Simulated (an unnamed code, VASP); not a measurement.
## Cross-check of H18C11O9 (amorphous polycarbonate of ethylene at 300 K) between VASP and the unnamed code

One calculation is typed for both programs; each brings its own data sets. How far apart do they land? Of the first pair: The structure shown is the start of the unnamed-code relaxation below; VASP solves that cell, so the two are compared at the walk's first step.

Program: the unnamed code. Level of theory: plane waves, with VASP 6.6.1 beside it; LDA. Results are calculated unless marked as measured.

## (1) Set-up

The cell holds 152 atoms: 44 C, 36 O and 72 H. Cell: a = 10.579 Å, b = 10.382 Å, c = 10.894 Å, α = 88.8°, β = 91.8°, γ = 88.8°. As first built, before any earlier steps moved the atoms or strained the cell (in the runner's words): 4 polycarbonate of ethylene chains of 3 units placed at random, at 1.28 g/cm^3; overlaps pushed apart, then 20 ps at 800 K with MMFF94 bonds, angles, torsions, charges and radii (Halgren, J. Comput. Chem. 17, 490 (1996)) in harmonic and 12-6 forms; charges of ions scaled by 0.8. Snapshot after 30 ps at 300 K and fixed volume.

## (2) the unnamed code: relaxation, LDA

The unnamed code runs on its default PAW (the set named soft_2) files.

The two programs are compared at the cell with which this relaxation starts, whose forces are those of its first step.

Input file input.yaml:

```yaml
crystal:
  lattice:
    - [10.57741, 0.10635, -0.16995]
    - [0.10635, 10.38064, 0.11566]
    - [-0.16995, 0.11566, 10.89243]
  atoms:
    - { symbol: C, position: [0.08624, 0.53586, 0.86845] }
    - { symbol: O, position: [0.09077, 0.46303, 0.76487] }
    - { symbol: C, position: [0.01524, 0.36864, 0.76096] }
    - { symbol: O, position: [0.94679, 0.33693, 0.83762] }
    - { symbol: O, position: [0.02753, 0.31454, 0.65758] }
    - { symbol: C, position: [0.94003, 0.22327, 0.62848] }
    - { symbol: C, position: [0.96487, 0.18097, 0.50732] }
    - { symbol: O, position: [0.0791, 0.11473, 0.51098] }
    - { symbol: C, position: [0.09851, 0.04646, 0.4169] }
    - { symbol: O, position: [0.02889, 0.03471, 0.33312] }
    - { symbol: O, position: [0.20782, 0.9907, 0.4316] }
    - { symbol: C, position: [0.2468, 0.92378, 0.33144] }
    - { symbol: C, position: [0.27929, 0.00842, 0.23129] }
    - { symbol: O, position: [0.38758, 0.07381, 0.25789] }
    - { symbol: C, position: [0.37342, 0.18902, 0.29595] }
    - { symbol: O, position: [0.27735, 0.24187, 0.31374] }
    - { symbol: O, position: [0.48382, 0.23512, 0.30998] }
    - { symbol: C, position: [0.49272, 0.35881, 0.35384] }
    - { symbol: C, position: [0.61005, 0.36683, 0.42514] }
    - { symbol: C, position: [0.72203, 0.37463, 0.35109] }
    - { symbol: H, position: [0.00419, 0.59725, 0.86219] }
    - { symbol: H, position: [0.0842, 0.47665, 0.94931] }
    - { symbol: H, position: [0.16854, 0.59233, 0.86888] }
    - { symbol: H, position: [0.94623, 0.14569, 0.6945] }
    - { symbol: H, position: [0.84736, 0.26556, 0.63029] }
    - { symbol: H, position: [0.97075, 0.26144, 0.44519] }
    - { symbol: H, position: [0.89034, 0.12211, 0.47378] }
    - { symbol: H, position: [0.17351, 0.8624, 0.29967] }
    - { symbol: H, position: [0.32733, 0.86852, 0.36343] }
    - { symbol: H, position: [0.20374, 0.07394, 0.20727] }
[... 116 atom lines left out ...]
    - { symbol: H, position: [0.97618, 0.02992, 0.891] }
    - { symbol: H, position: [0.11375, 0.801, 0.80228] }
    - { symbol: H, position: [0.00494, 0.89272, 0.71978] }
    - { symbol: H, position: [0.25368, 0.98379, 0.81952] }
    - { symbol: H, position: [0.21636, 0.95422, 0.66767] }
    - { symbol: H, position: [0.14438, 0.07937, 0.7389] }
kpoints:
  mp_grid: { grid: [1, 1, 1] }
hamiltonian:
  xc: lda
scf:
  occupations: { method: fixed }
output:
  forces: true
  eigenvalues: true
  stress: true
relax:
  f_tol: 0.05
  max_steps: 70
```

Command:

```console
dft run input.yaml --threads 4 --pin off --max-ram 8192MiB --backend cpu --events-out ev --progress --plain --runs-dir out
```

Numbers of over 12 decimals in the logs are rounded to 6 here.

Output:

```text
Warning: output.stress: scf.convergence.dr2_threshold = 1e-7 eV (the SCF's general default) is looser than the 1.08e-8 eV advised for a printed stress (1e-10 eV for each atom of the cell: 152, of which 108 are counted). What an SCF threshold leaves in a stress goes as its square root, and in the free energy as the threshold itself, and one threshold admits the most on a small cell: [figures from the program's tests c [...]
Engine: dft, x86_64-unknown-linux-gnu
Pseudopotentials: kind: paw
Pseudopotential: C, paw, valence charge 4, recommended cutoff 420 eV (normal), C.paw
Pseudopotential: O, paw, valence charge 6, recommended cutoff 420 eV (normal), O.paw
Pseudopotential: H, paw, valence charge 1, recommended cutoff 420 eV (normal), H.paw
Functional definition: SPW92
  exchange = slater_x
  correlation = pw_c
Crystal: 152 atoms, lattice volume = 1195.423 Å³
Basis set: ecut = 420 eV, 23349 PW (Γ)
Bands: 384, of which v1, the nominal top of the filled ones, is band 232 counted from 1 (231 counted from 0)
Symmetry: 1 space group operations
Space group: P1 (ITA 1), of the structure as read, at distance tolerance 1.1e-4 Å
k-points: 1
Non-local potential: C, projectors of the file, l = 0: 2, l = 1: 2, l = 2: 1
Non-local potential: O, projectors of the file, l = 0: 2, l = 1: 2, l = 2: 1
Non-local potential: H, projectors of the file, l = 0: 2, l = 1: 1
PAW form: soft (Blöchl's): semilocal exchange-correlation on the pseudo side does not see the compensation charge
PAW frozen core: C, regenerated for the run's functional, and the local potential with it (the file was generated under x = pbe(κ = 0.804, μ = 0.219515), c = pbe(β = 0.066725))
PAW frozen core: O, regenerated for the run's functional, and the local potential with it (the file was generated under x = pbe(κ = 0.804, μ = 0.219515), c = pbe(β = 0.066725))
PAW one-centre angular grid: C, 110 points (default); XC on 64 Gauss nodes
PAW one-centre angular grid: O, 110 points (default); XC on 64 Gauss nodes
PAW one-centre angular grid: H, 110 points (default); XC on 64 Gauss nodes
Initial density: superposition of atomic densities (neutral atoms: chi_scale 0, normalization atom), corrected by the library's trained network
Initial wavefunctions: pseudopotential atomic-orbital guess
Functional: x = slater, c = lda
SCF iter   1: F=—  HF=-31783.807246 eV  |F-HF|=—  |Δ(HF+E_count)|=         —  Δρ=1.34e-2  dr2=1.56e0  ethr=1.77e-3  ⟨swp⟩=5.0  Hψ=1331  notcnv=0  defer=148
preconditioner: auto → Resta (q_TF=auto, 2.330 Å⁻¹)  ε∞=2.6  [insulator: Δε(μ)=6.061 eV  Ē_g=18.226 eV  n_scr=252 (ndim 8)  ℏωp=23.1 eV  f_vac=0.146  ε∞_Penn≈2.6]
SCF iter   2: F=—  HF=-31783.363981 eV  |F-HF|=—  |Δ(HF+E_count)|=   4.43e-1  Δρ=5.88e-3  dr2=2.86e-1  ethr=3.36e-4  ⟨swp⟩=2.0  Hψ=649  notcnv=0  defer=147
SCF iter   3: F=—  HF=-31783.277673 eV  |F-HF|=—  |Δ(HF+E_count)|=   8.63e-2  Δρ=2.53e-3  dr2=6.55e-2  ethr=6.16e-5  ⟨swp⟩=2.0  Hψ=449  notcnv=0  defer=150
SCF iter   4: F=—  HF=-31783.260759 eV  |F-HF|=—  |Δ(HF+E_count)|=   1.69e-2  Δρ=6.82e-4  dr2=5.08e-3  ethr=1.41e-5  ⟨swp⟩=2.0  Hψ=450  notcnv=0  defer=150
SCF iter   5: F=—  HF=-31783.260740 eV  |F-HF|=—  |Δ(HF+E_count)|=   1.82e-5  Δρ=2.97e-4  dr2=8.53e-4  ethr=1.10e-6  ⟨swp⟩=2.0  Hψ=592  notcnv=0  defer=150
SCF iter   6: F=—  HF=-31783.260767 eV  |F-HF|=—  |Δ(HF+E_count)|=   2.64e-5  Δρ=8.26e-5  dr2=9.26e-5  ethr=1.84e-7  ⟨swp⟩=2.0  Hψ=434  notcnv=0  defer=150
SCF iter   7: F=-31783.260776 eV  HF=-31783.260775 eV  |F-HF|=6.99e-7  |Δ(HF+E_count)|=   8.54e-6  Δρ=2.48e-5  dr2=7.46e-6  ethr=1.35e-8  ⟨swp⟩=16.0  Hψ=2552  notcnv=0
SCF 1 converged in 7 iterations: F = -31783.260776 eV  dr2 = 7.46e-6
  greatest PAW one-centre occupation: 0.877 electrons in one spin orbital (limit 2), on the O atom at site 47 (counted from 0), in its partial waves of l = 0
[...]
- { symbol: O, position: [0.418246, 0.748948, 0.187158] }
    - { symbol: C, position: [0.517428, 0.710141, 0.256973] }
    - { symbol: O, position: [0.592194, 0.626327, 0.232417] }
    - { symbol: O, position: [0.519669, 0.776951, 0.359248] }
    - { symbol: C, position: [0.619910, 0.739639, 0.444329] }
    - { symbol: C, position: [0.747002, 0.779411, 0.403670] }
    - { symbol: O, position: [0.766285, 0.911769, 0.424332] }
    - { symbol: C, position: [0.729225, 0.999685, 0.339318] }
    - { symbol: O, position: [0.733105, 0.112718, 0.360672] }
    - { symbol: O, position: [0.691932, 0.949075, 0.234450] }
    - { symbol: C, position: [0.655965, 0.042163, 0.139638] }
    - { symbol: C, position: [0.576019, 0.977822, 0.045402] }
    - { symbol: C, position: [0.639097, 0.858057, -0.00132299] }
    - { symbol: H, position: [0.389348, 0.833192, 0.563243] }
    - { symbol: H, position: [0.415117, 0.663970, 0.535003] }
    - { symbol: H, position: [0.262974, 0.737936, 0.499750] }
    - { symbol: H, position: [0.398124, 0.859735, 0.967719] }
    - { symbol: H, position: [0.245513, 0.810381, 0.023463] }
    - { symbol: H, position: [0.492148, 0.645884, 0.043889] }
    - { symbol: H, position: [0.339326, 0.599339, 0.091723] }
    - { symbol: H, position: [0.596852, 0.789852, 0.529168] }
    - { symbol: H, position: [0.619461, 0.634162, 0.459473] }
    - { symbol: H, position: [0.819194, 0.726883, 0.460858] }
    - { symbol: H, position: [0.761556, 0.756717, 0.306850] }
    - { symbol: H, position: [0.742349, 0.077460, 0.098682] }
    - { symbol: H, position: [0.608533, 0.123656, 0.183145] }
    - { symbol: H, position: [0.558140, 0.048450, -0.030851] }
    - { symbol: H, position: [0.484261, 0.957251, 0.086093] }
    - { symbol: H, position: [0.653732, 0.782875, 0.070870] }
    - { symbol: H, position: [0.733238, 0.879732, 0.964667] }
    - { symbol: H, position: [0.584331, 0.817822, 0.921607] }
    - { symbol: C, position: [0.721953, 0.953276, 0.717540] }
    - { symbol: O, position: [0.636443, 0.056936, 0.737702] }
    - { symbol: C, position: [0.542194, 0.067522, 0.655288] }
    - { symbol: O, position: [0.527473, 1.002138, 0.565743] }
    - { symbol: O, position: [0.466595, 0.164793, 0.686044] }
    - { symbol: C, position: [0.369528, 0.195226, 0.596209] }
    - { symbol: C, position: [0.305274, 0.317085, 0.630117] }
    - { symbol: O, position: [0.388742, 0.421756, 0.611442] }
    - { symbol: C, position: [0.443928, 0.468722, 0.710633] }
    - { symbol: O, position: [0.415375, 0.449757, 0.815491] }
    - { symbol: O, position: [0.537516, 0.543468, 0.675001] }
    - { symbol: C, position: [0.616999, 0.591532, 0.770305] }
    - { symbol: C, position: [0.732520, 0.508404, 0.790669] }
    - { symbol: O, position: [0.802193, 0.495640, 0.681652] }
    - { symbol: C, position: [0.874034, 0.595718, 0.655140] }
    - { symbol: O, position: [0.880544, 0.693530, 0.713112] }
    - { symbol: O, position: [0.935500, 0.570056, 0.554977] }
    - { symbol: C, position: [0.032313, 0.658602, 0.525314] }
    - { symbol: C, position: [0.072399, 0.626577, 0.399139] }
    - { symbol: C, position: [0.137791, 0.496986, 0.392692] }
    - { symbol: H, position: [0.673601, 0.861140, 0.729572] }
    - { symbol: H, position: [0.758602, 0.959189, 0.624024] }
    - { symbol: H, position: [0.797846, 0.958599, 0.788030] }
    - { symbol: H, position: [0.413007, 0.204963, 0.506254] }
    - { symbol: H, position: [0.300624, 0.117348, 0.589721] }
    - { symbol: H, position: [0.277054, 0.315599, 0.726653] }
[...]
- { symbol: C, position: [0.940530, 0.144770, 0.117886] }
    - { symbol: O, position: [0.066449, 0.148500, 0.078891] }
    - { symbol: C, position: [0.122933, 0.259736, 0.082959] }
    - { symbol: O, position: [0.084051, 0.357946, 0.127248] }
    - { symbol: O, position: [0.233917, 0.244112, 0.031217] }
    - { symbol: C, position: [0.316010, 0.348734, 0.044428] }
    - { symbol: C, position: [0.445307, 0.296575, 0.021953] }
    - { symbol: O, position: [0.525431, 0.399215, 0.052021] }
    - { symbol: C, position: [0.646936, 0.375536, 0.036837] }
    - { symbol: O, position: [0.691747, 0.275845, 0.000757429] }
    - { symbol: O, position: [0.709396, 0.479498, 0.066609] }
    - { symbol: C, position: [0.841975, 0.459880, 0.083666] }
    - { symbol: C, position: [0.895577, 0.581949, 0.127118] }
    - { symbol: O, position: [0.877805, 0.679270, 0.034077] }
    - { symbol: C, position: [0.968105, 0.765396, 0.026847] }
    - { symbol: O, position: [0.065596, 0.764567, 0.088390] }
    - { symbol: O, position: [0.932650, 0.851052, 0.940564] }
    - { symbol: C, position: [0.022543, 0.944523, 0.907295] }
    - { symbol: C, position: [0.083267, 0.910309, 0.789858] }
    - { symbol: C, position: [0.192069, 0.997818, 0.766933] }
[...]
- { symbol: H, position: [0.845450, 0.613973, 0.208947] }
    - { symbol: H, position: [0.093379, 0.952514, 0.982928] }
    - { symbol: H, position: [0.970481, 0.037898, 0.899415] }
    - { symbol: H, position: [0.115518, 0.808573, 0.796385] }
    - { symbol: H, position: [0.012720, 0.915431, 0.712774] }
    - { symbol: H, position: [0.262964, 0.993078, 0.843427] }
    - { symbol: H, position: [0.239692, 0.972739, 0.682102] }
    - { symbol: H, position: [0.160167, 0.099400, 0.756334] }
```

Run time: 2 min. Hardware: 4 threads of Intel Xeon Platinum 8375C at 2.90GHz (Ice Lake), shared host; peak memory 1.6 GiB.

Reading the cycles: dr2 is the Hartree energy of the density residual (eV), the measure of convergence; HF is the Harris–Foulkes estimate of the energy, which meets the free energy F at convergence.

## (3) VASP: single point, LDA, start cell, pair 1

The same cell, functional (in two slightly different forms) and mesh now go to VASP, with its own data sets.

Lines of VASP's logs that name or quote its potential files are left out.

Input file INCAR:

```
SYSTEM = H18C11O9
PREC = Accurate
ENCUT = 520
EDIFF = 1E-06
NELM = 120
ISMEAR = 0
SIGMA = 0.01
LREAL = Auto
ALGO = Normal
GGA = CA
NBANDS = 338
LORBIT = 11
LWAVE = .FALSE.
LCHARG = .FALSE.
ISIF = 2
LASPH = .TRUE.
GGA_COMPAT = .FALSE.
EFERMI = MIDGAP
```

Input file POSCAR:

```
H18C11O9
1.0
   10.5774100000      0.1063500000     -0.1699500000
    0.1063500000     10.3806400000      0.1156600000
   -0.1699500000      0.1156600000     10.8924300000
C O H
44 36 72
Direct
    0.0862408645      0.5358612616      0.8684544148
    0.0152419714      0.3686445015      0.7609645368
    0.9400283508      0.2232654641      0.6284763762
    0.9648744492      0.1809723634      0.5073201434
    0.0985128832      0.0464619087      0.4169013232
    0.2467980825      0.9237791259      0.3314411055
    0.2792944170      0.0084239731      0.2312883139
    0.3734178885      0.1890208681      0.2959486741
    0.4927175052      0.3588097443      0.3538363253
    0.6100492124      0.3668318257      0.4251438930
    0.7220316788      0.3746305937      0.3510859844
    0.3441021732      0.7392521159      0.5826962638
    0.3634664912      0.7587873283      0.7880619648
    0.3417221715      0.7816000367      0.9929901613
    0.4067297203      0.6907783495      0.0771479176
    0.5074540493      0.7061497959      0.2597738549
    0.6051358494      0.7327394534      0.4412875908
    0.7308869948      0.7622697997      0.4022288984
    0.7288555426      0.9801464773      0.3574138423
    0.6624863131      0.0420918300      0.1669068525
    0.5872270679      0.9910624227      0.0673195017
    0.6448673308      0.8790066376      0.0118182348
    0.7149744813      0.9321516406      0.7161668475
    0.5446559117      0.0476038595      0.6537896879
    0.3789892857      0.1744081692      0.5976661939
    0.3176780691      0.2921657088      0.6324389968
    0.4480390833      0.4447882962      0.7060683454
    0.6049965387      0.5797717623      0.7570177417
    0.7243798245      0.5120952978      0.7780155033
    0.8661933488      0.5973175455      0.6514087134
[... 116 atom lines left out ...]
    0.9761787435      0.0299240206      0.8909986629
    0.1137481752      0.8010017766      0.8022808168
    0.0049431933      0.8927218523      0.7197831784
    0.2536775197      0.9837867511      0.8195166477
    0.2163562736      0.9542155648      0.6676660007
    0.1443771181      0.0793673499      0.7389037399
```

Input file KPOINTS:

```
Automatic mesh
0
Gamma
1 1 1
0 0 0
```

Potentials, in the order of the species: C, O and H (LDA family, release 64).

Command:

```console
export OMP_NUM_THREADS=4
mpirun -np 1 vasp_gam
```

Output:

```text
[banner, memory and clock lines left out]
running    1 mpi-ranks, on    1 nodes
[...]
Offloading initialized ...    1 GPUs detected
[...]
LDA part: xc-table for (Slater(with rela. corr.)+CA(PZ))
 , standard interpolation
 POSCAR, INCAR and KPOINTS ok, starting setup
[...]
entering main loop
       N       E                     dE             d eps       ncg     rms          rms(c)
DAV:   1     0.346996734814E+04    0.34700E+04   -0.27151E+05   700   0.135E+03
DAV:   2    -0.729657504686E+03   -0.41996E+04   -0.39767E+04   838   0.333E+02
DAV:   3    -0.105430492526E+04   -0.32465E+03   -0.32155E+03   832   0.939E+01
DAV:   4    -0.106068246620E+04   -0.63775E+01   -0.63534E+01   824   0.144E+01
[...]
DAV:  17    -0.967787637739E+03    0.22276E-05   -0.24761E-05   832   0.143E-02    0.555E-03
DAV:  18    -0.967787636473E+03    0.12656E-05   -0.24610E-06   648   0.622E-03    0.268E-03
DAV:  19    -0.967787636379E+03    0.94744E-07   -0.11972E-06   584   0.449E-03
   1 F= -.96778764E+03 E0= -.96778764E+03  d E =0.000000E+00
```

From OUTCAR (step 3):

```text
  FREE ENERGIE OF THE ION-ELECTRON SYSTEM (eV)
  ---------------------------------------------------
  free  energy   TOTEN  =      -967.7876363787 eV

  energy  without entropy=     -967.7876363787  energy(sigma->0) =     -967.78763638
```

The run ends at a pressure of 18.45 GPa, with forces up to 5.2 eV/Å.

(Continued in part 2 of 2.)

[Lines on the potential files, build, host, timing and source positions are cut from VASP's logs without a mark.]

[Logs are printed without paths, hosts, clocks, repeated set-up lines and the standing remarks that a program may print on its own settings, such as how far it seeks lower states.]

[Hosts, paths, dates, database ids (printed as entryN), source tags and the programs' standing remarks are cut or masked in the printed files.]

[VASP runs that did not converge can be left out without a line of their own.]

[The MMFF94 radii named for the starting cell were scaled by 0.96; in molecules described by MMFF94, hydrogen bound to N, O or S took a small fixed 12-6 site in their place.]
